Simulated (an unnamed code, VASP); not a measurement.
# Cross-check of SiNi between VASP and the unnamed code

Wanted: the spread between two codes on one cell, functional and k mesh. Of the first pair: The structure shown is the end of the unnamed-code relaxation below.

Method: plane waves, with VASP 6.6.1 beside it; PBEsol, in the unnamed code.

## 1. Starting point

The structure is orthorhombic, space group Pnma (No. 62). Conventional cell: a = 5.014 Å, b = 3.340 Å, c = 5.412 Å, α = 90.00°, β = 90.00°, γ = 90.00°. Nearest to Si lie 6 Ni at 2.24 to 2.35 Å. Ni has 6 Si at 2.24 to 2.35 Å nearest. Farther neighbours are not listed.

## 2. The unnamed code: relaxation, PBEsol

The unnamed code runs on its PAW soft_1 files.

This run makes the geometry at which the two programs are then compared.

Contents of input.yaml:

```yaml
crystal:
  lattice:
    - [5.0174851873, 0.0, 0.0]
    - [0.0, 3.326702954, 0.0]
    - [0.0, 0.0, 5.4303019402]
  atoms:
    - { symbol: Si, position: [0.3224530459, 0.75, 0.0880133225] }
    - { symbol: Si, position: [0.1775469541, 0.25, 0.5880133225] }
    - { symbol: Si, position: [0.8224530459, 0.75, 0.4119866775] }
    - { symbol: Si, position: [0.6775469541, 0.25, 0.9119866775] }
    - { symbol: Ni, position: [0.0102703046, 0.25, 0.186250985] }
    - { symbol: Ni, position: [0.4897296954, 0.75, 0.686250985] }
    - { symbol: Ni, position: [0.5102703046, 0.25, 0.313749015] }
    - { symbol: Ni, position: [0.9897296954, 0.75, 0.813749015] }
kpoints:
  mp_grid: { grid: [8, 12, 6] }
hamiltonian:
  xc: pbesol
  pseudopotentials: { kind: paw, paw: { folder: soft_1 }, xc_functional: pbe }
scf:
  occupations: { method: methfessel_paxton, width: 0.2 }
output:
  forces: true
  stress: true
  eigenvalues: true
relax:
  adjacent_minimum: "off"
  f_tol: 0.001
  max_steps: 60
  cell: { stress_tol: 0.01, fix: [volume] }
```

On the command line:

```console
> dft run input.yaml --threads 4 --pin off --max-ram 16384MiB --backend cpu --events-out ev --progress --plain --runs-dir out
```

Numbers of over 12 decimals in the logs are rounded to 6 here.

The log of the run:

```text
Engine: dft, aarch64-unknown-linux-gnu
Pseudopotentials: kind: paw
Pseudopotential: Si, paw, valence charge 4, recommended cutoff 420 eV (normal), soft_1/Si.paw
Pseudopotential: Ni, paw, valence charge 18, recommended cutoff 420 eV (normal), soft_1/Ni.paw
Functional definition: PBEsol
  exchange = pbesol_x
  correlation = pbesol_c
Crystal: 8 atoms, lattice volume = 90.641 Å³
Basis set: ecut = 420 eV, 1777 PW (Γ), exchange–correlation on 72×48×80 points (8 copies of the dense FFT grid, shifted against one another)
Bands: 53, of which v1, the nominal top of the filled ones, is band 44 counted from 1 (43 counted from 0)
Symmetry: 8 space group operations
Space group: Pnma (ITA 62), of the structure as read, at distance tolerance 4.5e-5 Å
k-points: 140 of 576
Non-local potential: Si, projectors of the file, l = 0: 2, l = 1: 2, l = 2: 1
Non-local potential: Ni, projectors of the file, l = 0: 3, l = 1: 2, l = 2: 3, l = 3: 1
PAW form: soft (Blöchl's): semilocal exchange-correlation on the pseudo side does not see the compensation charge
PAW frozen core: Si, regenerated for the run's functional, and the local potential with it (the file was generated under x = pbe(κ = 0.804, μ = 0.219515), c = pbe(β = 0.066725))
PAW frozen core: Ni, regenerated for the run's functional, and the local potential with it (the file was generated under x = pbe(κ = 0.804, μ = 0.219515), c = pbe(β = 0.066725))
PAW one-centre angular grid: Si, 110 points (default); XC on 64 Gauss nodes
PAW one-centre angular grid: Ni, 590 points (default); XC on 64 Gauss nodes
Initial density: superposition of atomic densities (chi_scale 0.1, normalization cell, long waves kept (reshape's long-wave potential 0.00 eV rms))
Initial wavefunctions: pseudopotential atomic-orbital guess
Functional: x = pbesol(κ = 0.804, μ = 0.123457), c = pbesol(β = 0.046)
SCF iter   1: F=—  HF=-25712.005452 eV  |F-HF|=—  |Δ(HF+E_count)|=         —  Δρ=7.09e-2  dr2=5.78e0  ethr=3.10e-3  ⟨swp⟩=7.3  Hψ=29454  notcnv=0
preconditioner: auto → Kerker (q_TF=auto, 2.715 Å⁻¹)  [metal: Δε(μ)=0.030 eV  Ē_g=7.883 eV  σ=0.200 eV  W_gap=0.13  n_scr=34 (ndim 8)  ℏωp=29.2 eV  f_vac=0.000  D(μ)=1.31/eV (n_scr^D=4)]
SCF iter   2: F=—  HF=-25711.141959 eV  |F-HF|=—  |Δ(HF+E_count)|=   8.63e-1  S|Δr|=    0.00e0  Δρ=3.52e-2  dr2=1.81e0  ethr=3.10e-3  ⟨swp⟩=2.0  Hψ=9365  notcnv=0  defer=341
SCF iter   3: F=—  HF=-25710.601935 eV  |F-HF|=—  |Δ(HF+E_count)|=   5.40e-1  S|Δr|=    0.00e0  Δρ=1.98e-2  dr2=3.68e-1  ethr=2.06e-3  ⟨swp⟩=2.1  Hψ=11827  notcnv=0  defer=341
SCF iter   4: F=—  HF=-25710.536713 eV  |F-HF|=—  |Δ(HF+E_count)|=   6.52e-2  S|Δr|=    0.00e0  Δρ=5.20e-3  dr2=1.40e-2  ethr=4.18e-4  ⟨swp⟩=2.5  Hψ=12037  notcnv=0  defer=334
SCF iter   5: F=—  HF=-25710.536998 eV  |F-HF|=—  |Δ(HF+E_count)|=   2.85e-4  S|Δr|=    0.00e0  Δρ=8.00e-4  dr2=6.26e-4  ethr=1.59e-5  ⟨swp⟩=2.3  Hψ=13782  notcnv=0  defer=321
SCF iter   6: F=—  HF=-25710.537203 eV  |F-HF|=—  |Δ(HF+E_count)|=   2.05e-4  S|Δr|=    0.00e0  Δρ=3.94e-4  dr2=1.28e-4  ethr=7.11e-7  ⟨swp⟩=2.0  Hψ=11134  notcnv=0  defer=321
SCF iter   7: F=—  HF=-25710.537208 eV  |F-HF|=—  |Δ(HF+E_count)|=   5.44e-6  S|Δr|=    0.00e0  Δρ=8.42e-5  dr2=6.67e-6  ethr=1.45e-7  ⟨swp⟩=2.6  Hψ=12408  notcnv=0  defer=321
SCF iter   8: F=—  HF=-25710.537207 eV  |F-HF|=—  |Δ(HF+E_count)|=   1.56e-6  S|Δr|=    0.00e0  Δρ=2.43e-5  dr2=4.15e-7  ethr=7.58e-9  ⟨swp⟩=2.3  Hψ=10994  notcnv=0  defer=321
SCF iter   9: F=-25710.537207 eV  HF=-25710.537207 eV  |F-HF|=7.57e-9  |Δ(HF+E_count)|=   1.18e-7  S|Δr|=    0.00e0  Δρ=3.54e-6  dr2=8.79e-9  ethr=1.14e-10  ⟨swp⟩=10.8  Hψ=33883  notcnv=0
SCF 1 converged in 9 iterations: F = -25710.537207 eV  dr2 = 8.79e-9
  greatest PAW one-centre occupation: 1.001 electrons in one spin orbital (limit 2), on the Ni atom at site 7 (counted from 0), in its partial waves of l = 1
relax step   1: F+E_penalty+E_count = -25710.53720679 eV  Δ(F+E_penalty+E_count) = +0.000e0 eV  max|allowed force component| = 4.639e-2 eV/Å  Δτ_max = 0.0000 Å  P = +8.448 GPa  Ω = 90.641 Å³  fix = [volume]  reactions: volume +8.448 GPa  (9 SCF iters, dr2 threshold 1.00e-7 eV, accepted)
[...]
relax step   7: F+E_penalty+E_count = -25710.53895252 eV  Δ(F+E_penalty+E_count) = -2.743e-7 eV  max|allowed force component| = 5.066e-5 eV/Å  Δτ_max = 0.0000 Å  P = +8.140 GPa  Ω = 90.641 Å³  energy of the carried Pulay correction = -3.022e-8 eV  fix = [volume]  reactions: volume +8.140 GPa  (4 SCF iters, dr2 threshold 2.81e-10 eV, accepted)
[...]
relax step   8: F+E_penalty+E_count = -25710.53895242 eV  Δ(F+E_penalty+E_count) = +1.031e-7 eV  max|allowed force component| = 5.106e-5 eV/Å  Δτ_max = 0.0000 Å  P = +8.140 GPa  Ω = 90.641 Å³  fix = [volume]  reactions: volume +8.140 GPa  stress off target by 7.79e-4 GPa on what of the cell is left free  SCF on the basis re-selected at this cell (its energy is not comparable with the rows above)  (9 SCF iters)
basis re-selected at this cell: Δ(F+E_penalty+E_count) = +1.031e-7 eV, ΔP = +0.000 GPa vs the last step (what re-selecting the basis moved, of the pressure what is left beyond the Pulay correction that the steps carried, after the strain that the cell walked since its last selection, with what the two solves' SCF thresholds leave and, on support functions, any second-order correction that the steps lacked; it is no m [...]
SCF converged after 9 iterations
Stability not checked: this state was not tested for a lower state beside it, because cold or Methfessel-Paxton smearing, or corrected tetrahedra, fill the levels in a way that the test cannot read (fill_not_monotonic; see scf.lower_state_search)
Free energy (F): -25710.538952 eV
Harris-Foulkes:  -25710.538952 eV  (|F-HF|=0.00e0)
Internal energy: -25710.540939 eV  (E = F + TS)
E sigma→0 (E₀):  -25710.539449 eV
Entropy (-TS):   0.001987 eV (0.248 meV/atom)
Fermi energy:    15.787987 eV
--- Per-component energies (eV) ---
  E_band       = -1226.213408
  E_kinetic    = 1555.811220
  E_local      = -14695.621085  (includes V_loc(G=0)·N_el)
  E_nonlocal   = -380.589980
  E_hartree    = 7737.427728
  E_xc         = -687.743106
  E_vxc        = -793.067091  (∫ρ·V_xc dr)
  E_paw        = -8474.956830  (= ΣΔE_a)
  E_vpaw       = -2387.605650  (= ΣTr[D̂ρ^β])
  E_aug_tail   = 0.003580  (compensation charges beyond the density's cutoff)
  E_ewald      = -10765.787866
  E_core_change = 0.915400  (= ΣΔE_core)
  E_smearing   = 0.001987  (= −TS)
  E_closure    = -0.000000  (closes the sum)
  Σ components = -25710.538952   (vs F -25710.538952, Δ=0.00e0)
--- Forces (eV/Å), atoms counted from 1 ---
  atom   1  Si    -0.00005106    -0.00000000    -0.00003451
  atom   2  Si     0.00005106     0.00000000    -0.00003451
  atom   3  Si    -0.00005106    -0.00000000     0.00003451
  atom   4  Si     0.00005106     0.00000000     0.00003451
  atom   5  Ni     0.00002740     0.00000000     0.00002108
  atom   6  Ni    -0.00002740     0.00000000     0.00002108
  atom   7  Ni     0.00002740    -0.00000000    -0.00002108
  atom   8  Ni    -0.00002740    -0.00000000    -0.00002108
  max |Σ_I F_I| component: 1.73e-17 eV/Å
--- Stress (GPa, compression-positive) ---
        8.139263       0.000000       0.000000
        0.000000       8.140779       0.000000
        0.000000       0.000000       8.140085
  P = ⅓ Tr σ = 8.1400 GPa (81.400 kbar)
--- Band table (eV; the first three rows and the last of 140) ---
  k-point 0: bands = [... 40 lower, 14.0138, 14.2085, 14.6067, 14.8598, 16.4646, 17.3362, 19.0746, 19.5977, ... 5 higher]
  k-point 1: bands = [... 40 lower, 14.2053, 14.5110, 14.7198, 14.7945, 16.7257, 17.7021, 18.5448, 19.7843, ... 5 higher]
  k-point 2: bands = [... 40 lower, 14.2224, 14.4052, 14.9483, 15.5725, 16.7379, 17.5732, 18.5229, 19.3811, ... 5 higher]
  k-point 139: bands = [... 40 lower, 13.7249, 13.7249, 13.7249, 13.7249, 18.6236, 18.6236, 18.6236, 18.6236, ... 5 higher]
--- Relaxed structure (6 steps of the walk, 6 accepted, 2 SCFs on fresh bases) ---
  F+E_penalty+E_count = -25710.53895242 eV   max|allowed force component| = 5.106e-5 eV/Å   (the final SCF, on the basis selected at the relaxed cell)
  cell:  # Å, volume = 90.6409 Å³
    - [5.013806, 0, 0]
    - [0, 3.340133, 0]
    - [0, 0, 5.412437]
  atoms:
    - { symbol: Si, position: [0.323631, 0.75, 0.089404] }
    - { symbol: Si, position: [0.176369, 0.25, 0.589404] }
    - { symbol: Si, position: [0.823631, 0.75, 0.410596] }
    - { symbol: Si, position: [0.676369, 0.25, 0.910596] }
    - { symbol: Ni, position: [0.011263, 0.25, 0.185200] }
    - { symbol: Ni, position: [0.488737, 0.75, 0.685200] }
    - { symbol: Ni, position: [0.511263, 0.25, 0.314800] }
    - { symbol: Ni, position: [0.988737, 0.75, 0.814800] }
```

Elapsed: 88 s, on 4 threads of Arm Neoverse V1, shared host; peak memory 0.78 GiB.

## 3. VASP: single point, PBEsol, cell relaxed in part, pair 1

The same cell, functional, mesh and smearing now go to VASP, with its own data sets.

Lines of VASP's logs that name or quote its potential files are left out.

Contents of INCAR:

```
SYSTEM = SiNi
PREC = Accurate
ENCUT = 600
EDIFF = 1E-06
NELM = 120
ISMEAR = 1
SIGMA = 0.2
LREAL = .FALSE.
ALGO = Normal
GGA = PS
NBANDS = 36
LASPH = .TRUE.
LORBIT = 11
LWAVE = .FALSE.
LCHARG = .FALSE.
ISIF = 2
GGA_COMPAT = .FALSE.
KPAR = 2
```

Contents of POSCAR:

```
SiNi
1.0
    5.0138058148      0.0000000000      0.0000000000
    0.0000000000      3.3401327403      0.0000000000
    0.0000000000      0.0000000000      5.4124371336
Si Ni
4 4
Direct
    0.3236306034      0.7500000000      0.0894042573
    0.1763693966      0.2500000000      0.5894042573
    0.8236306034      0.7500000000      0.4105957427
    0.6763693966      0.2500000000      0.9105957427
    0.0112628746      0.2500000000      0.1852001070
    0.4887371254      0.7500000000      0.6852001070
    0.5112628746      0.2500000000      0.3147998930
    0.9887371254      0.7500000000      0.8147998930
```

Contents of KPOINTS:

```
Automatic mesh
0
Gamma
8 12 6
0 0 0
```

The projector-augmented-wave data sets are Si and Ni (PBE family, release 64).

On the command line:

```console
> mpirun -np 2 vasp_std
```

The log of the run:

```text
[banner, memory and clock lines left out]
running    2 mpi-ranks, on    1 nodes
 distrk:  each k-point on    1 cores,    2 groups
 distr:  one band on    1 cores,    1 groups

 POSCAR found type information on POSCAR SiNi
 POSCAR found :  2 types and       8 ions
|                                                                             |
|               ----> ADVICE to this user running VASP <----                  |
|                                                                             |
|     You enforced a specific xc type in the INCAR file but a different       |
|     [... a line on the potential file left out ...]
|     I HOPE YOU KNOW WHAT YOU ARE DOING!                                     |
|                                                                             |

 LDA part: xc-table for (Slater+PW92), standard interpolation
 POSCAR, INCAR and KPOINTS ok, starting setup
 FFT: planning ... GRIDC
 FFT: planning ... GRID_SOFT
 FFT: planning ... GRID
 WAVECAR not read
 entering main loop
       N       E                     dE             d eps       ncg     rms          rms(c)
DAV:   1     0.397722951803E+03    0.39772E+03   -0.27040E+04 10080   0.207E+03
DAV:   2    -0.238213460862E+02   -0.42154E+03   -0.40745E+03 10080   0.411E+02
DAV:   3    -0.587901563381E+02   -0.34969E+02   -0.33851E+02 10840   0.141E+02
DAV:   4    -0.601229140872E+02   -0.13328E+01   -0.13207E+01 12396   0.248E+01
DAV:   5    -0.601646496526E+02   -0.41736E-01   -0.41700E-01 12632   0.424E+00    0.307E+01
DAV:   6    -0.685025432769E+02   -0.83379E+01   -0.16914E+02 11772   0.188E+02    0.359E+01
DAV:   7    -0.520341403189E+02    0.16468E+02   -0.51165E+01 11720   0.117E+02    0.657E+00
DAV:   8    -0.523280261201E+02   -0.29389E+00   -0.74389E+00 14848   0.197E+01    0.420E+00
DAV:   9    -0.521744258050E+02    0.15360E+00   -0.69785E-01 11748   0.117E+01    0.827E-01
DAV:  10    -0.521717578189E+02    0.26680E-02   -0.33114E-02 11932   0.186E+00    0.463E-01
DAV:  11    -0.521702331740E+02    0.15246E-02   -0.51405E-03 14812   0.875E-01    0.144E-01
DAV:  12    -0.521701689014E+02    0.64273E-04   -0.29817E-04 11592   0.120E-01    0.684E-02
DAV:  13    -0.521701402698E+02    0.28632E-04   -0.54960E-05 15588   0.566E-02    0.253E-02
DAV:  14    -0.521701397054E+02    0.56436E-06   -0.14068E-05 14364   0.265E-02    0.806E-03
DAV:  15    -0.521701394363E+02    0.26907E-06   -0.27188E-06  7100   0.252E-02
   1 F= -.52170139E+02 E0= -.52170787E+02  d E =0.194215E-02
```

OUTCAR, selected parts (step 3):

```text
ion  position               nearest neighbor table
   1  0.324  0.750  0.089-   8 2.24   7 2.27   7 2.27   6 2.34   5 2.35   5 2.35   4 2.62   4 2.62
                             3 3.05   3 3.05
   2  0.176  0.250  0.589-   7 2.24   8 2.27   8 2.27   5 2.34   6 2.35   6 2.35   3 2.62   3 2.62
                             4 3.05   4 3.05
   3  0.824  0.750  0.411-   6 2.24   5 2.27   5 2.27   8 2.34   7 2.35   7 2.35   2 2.62   2 2.62
                             1 3.05   1 3.05
   4  0.676  0.250  0.911-   5 2.24   6 2.27   6 2.27   7 2.34   8 2.35   8 2.35   1 2.62   1 2.62
                             2 3.05   2 3.05
   5  0.011  0.250  0.185-   4 2.24   3 2.27   3 2.27   2 2.34   1 2.35   1 2.35   7 2.60   7 2.60
                             8 2.61   8 2.61
   6  0.489  0.750  0.685-   3 2.24   4 2.27   4 2.27   1 2.34   2 2.35   2 2.35   8 2.60   8 2.60
                             7 2.61   7 2.61
   7  0.511  0.250  0.315-   2 2.24   1 2.27   1 2.27   4 2.34   3 2.35   3 2.35   5 2.60   5 2.60
                             6 2.61   6 2.61
   8  0.989  0.750  0.815-   1 2.24   2 2.27   2 2.27   3 2.34   4 2.35   4 2.35   6 2.60   6 2.60
                             5 2.61   5 2.61

  LATTYP: Found a simple orthorhombic cell.
 ALAT       =     3.3401327403
 B/A-ratio  =     1.5010798087
 C/A-ratio  =     1.6204257598

 Subroutine GETGRP returns: Found  8 space group operations
 (whereof  2 operations were pure point group operations)

The static configuration has the point symmetry S_2 .
 The point group associated with its full space group is D_2h.

 Found    140 irreducible k-points:

   k-points           NKPTS =    140   k-points in BZ     NKDIM =    140   number of bands    NBANDS=     36

   dimension x,y,z NGX =    40 NGY =   28 NGZ =   48
   dimension x,y,z NGXF=    80 NGYF=   56 NGZF=   96

   ENCUT  =  600.0 eV  44.10 Ry    6.64 a.u.  10.01  6.67 10.81*2*pi/ulx,y,z

   NELECT =      56.0000    total number of electrons

 k-points in reciprocal lattice and weights: Automatic mesh
   0.00000000  0.00000000  0.00000000       0.002
   0.12500000  0.00000000  0.00000000       0.003
   0.25000000  0.00000000  0.00000000       0.003
   0.37500000  0.00000000  0.00000000       0.003
   0.50000000  0.00000000  0.00000000       0.002
   0.00000000  0.08333333  0.00000000       0.003
   0.12500000  0.08333333  0.00000000       0.007
   0.25000000  0.08333333  0.00000000       0.007
   0.37500000  0.08333333  0.00000000       0.007
[...]
0.37500000  0.50000000  0.50000000       0.003
   0.50000000  0.50000000  0.50000000       0.002

 average (electrostatic) potential at core
       1 -78.1283       2 -78.1283       3 -78.1283       4 -78.1283       5 -80.6655
       6 -80.6655       7 -80.6655       8 -80.6655

 E-fermi :  11.3367

 k-point     1 :       0.0000    0.0000    0.0000
  band No.  band energies     occupation
    ...
     24       9.1811      2.00000
     25       9.5792      2.00000
     26       9.7890      2.00000
     27      10.1490      2.00000
     28      10.4071      2.00000
     29      12.0153     -0.00002
     30      12.8766     -0.00000
     31      14.6302     -0.00000
     32      15.1743     -0.00000
     33      15.2706     -0.00000
    ...

 k-point     2 :       0.1250    0.0000    0.0000
  band No.  band energies     occupation
    ...
     24       9.1929      2.00000
     25       9.5181      2.00000
     26      10.0605      2.00000
     27      10.0743      2.00000
     28      10.3867      2.00000
     29      12.5103     -0.00000
     30      13.0795     -0.00000
     31      14.4402     -0.00000
     32      15.2781     -0.00000
     33      15.2804     -0.00000
    ...

 k-point     3 :       0.2500    0.0000    0.0000
  band No.  band energies     occupation
    ...
     24       9.2020      2.00000
     25       9.3957      2.00000
     26       9.7908      2.00000
     27      10.6487      2.00001
     28      10.7171      2.00011
     29      13.5309     -0.00000
     30      13.6209     -0.00000
     31      13.8679     -0.00000
     32      15.2369     -0.00000
     33      15.5630      0.00000
    ...

  Total        4.6989921      4.6391348      4.6856048     -0.0000000      0.0000000      0.0000000
  in kB       83.0598605     82.0018174     82.8232257     -0.0000000      0.0000000      0.0000000
  external PRESSURE =      82.6283012 kB  Pullay stress =       0.0000000 kB

  energy-cutoff  :      600.00
  volume of cell :       90.64
      direct lattice vectors                 reciprocal lattice vectors
     5.013805815  0.000000000  0.000000000     0.199449288  0.000000000  0.000000000
     0.000000000  3.340132740  0.000000000     0.000000000  0.299389299  0.000000000
     0.000000000  0.000000000  5.412437134     0.000000000  0.000000000  0.184759652

 POSITION                                       TOTAL-FORCE (eV/Angst)
 -----------------------------------------------------------------------------------
      1.62262      2.50510      0.48389        -0.001154     -0.000000      0.004932
      0.88428      0.83503      3.19011         0.001154     -0.000000      0.004932
      4.12952      2.50510      2.22232        -0.001154     -0.000000     -0.004932
      3.39118      0.83503      4.92854         0.001154     -0.000000     -0.004932
      0.05647      0.83503      1.00238         0.013959     -0.000000     -0.006371
      2.45043      2.50510      3.70860        -0.013959     -0.000000     -0.006371
      2.56337      0.83503      1.70383         0.013959      0.000000      0.006371
      4.95734      2.50510      4.41005        -0.013959      0.000000      0.006371
 -----------------------------------------------------------------------------------
    total drift:                               -0.000000      0.000000     -0.000000

  FREE ENERGIE OF THE ION-ELECTRON SYSTEM (eV)
  ---------------------------------------------------
  free  energy   TOTEN  =       -52.1701394363 eV

  energy  without entropy=      -52.1720815904  energy(sigma->0) =      -52.17078682

 total charge
# of ion       s       p       d       tot
------------------------------------------
    1        0.759   0.887   0.000   1.646
    2        0.759   0.887   0.000   1.646
    3        0.759   0.887   0.000   1.646
    4        0.759   0.887   0.000   1.646
    5        0.534   0.723   8.493   9.750
    6        0.534   0.723   8.493   9.750
    7        0.534   0.723   8.493   9.750
    8        0.534   0.723   8.493   9.750
--------------------------------------------------
tot          5.172   6.441  33.970  45.583

[... 3 further parts left out ...]
```

This run has no spin polarisation, so a moment on Ni, if there is one, isn't seen.

## 4. Comparison

Known differences besides the potentials themselves: the data sets hold 88 valence electrons in the unnamed code (on its PAW soft_1 files) and 56 in VASP; the cutoff is 420 eV in the unnamed code and 600 eV in VASP; the unnamed code makes its cores anew for this functional, VASP keeps those of its PBE data sets; the unnamed code's pressure holds a Pulay correction, VASP's none. Total energies have different zeros and are not compared.

The two programs side by side:

| quantity | unnamed code | VASP | difference |
| --- | --- | --- | --- |
| pressure (GPa) | 8.14 | 8.26 | -0.12 |

The largest component of a force difference here is 14 meV/Å.

(Part 1 of 2 ends here.)

[Lines on the potential files, build, host, timing and source positions are cut from VASP's logs without a mark.]

[Logs are printed without paths, hosts, clocks, repeated set-up lines and the standing remarks that a program may print on its own settings, such as how far it seeks lower states.]

[Hosts, paths, dates, database ids (printed as entryN), source tags and the programs' standing remarks are cut or masked in the printed files.]

[VASP runs that did not converge can be left out without a line of their own.]
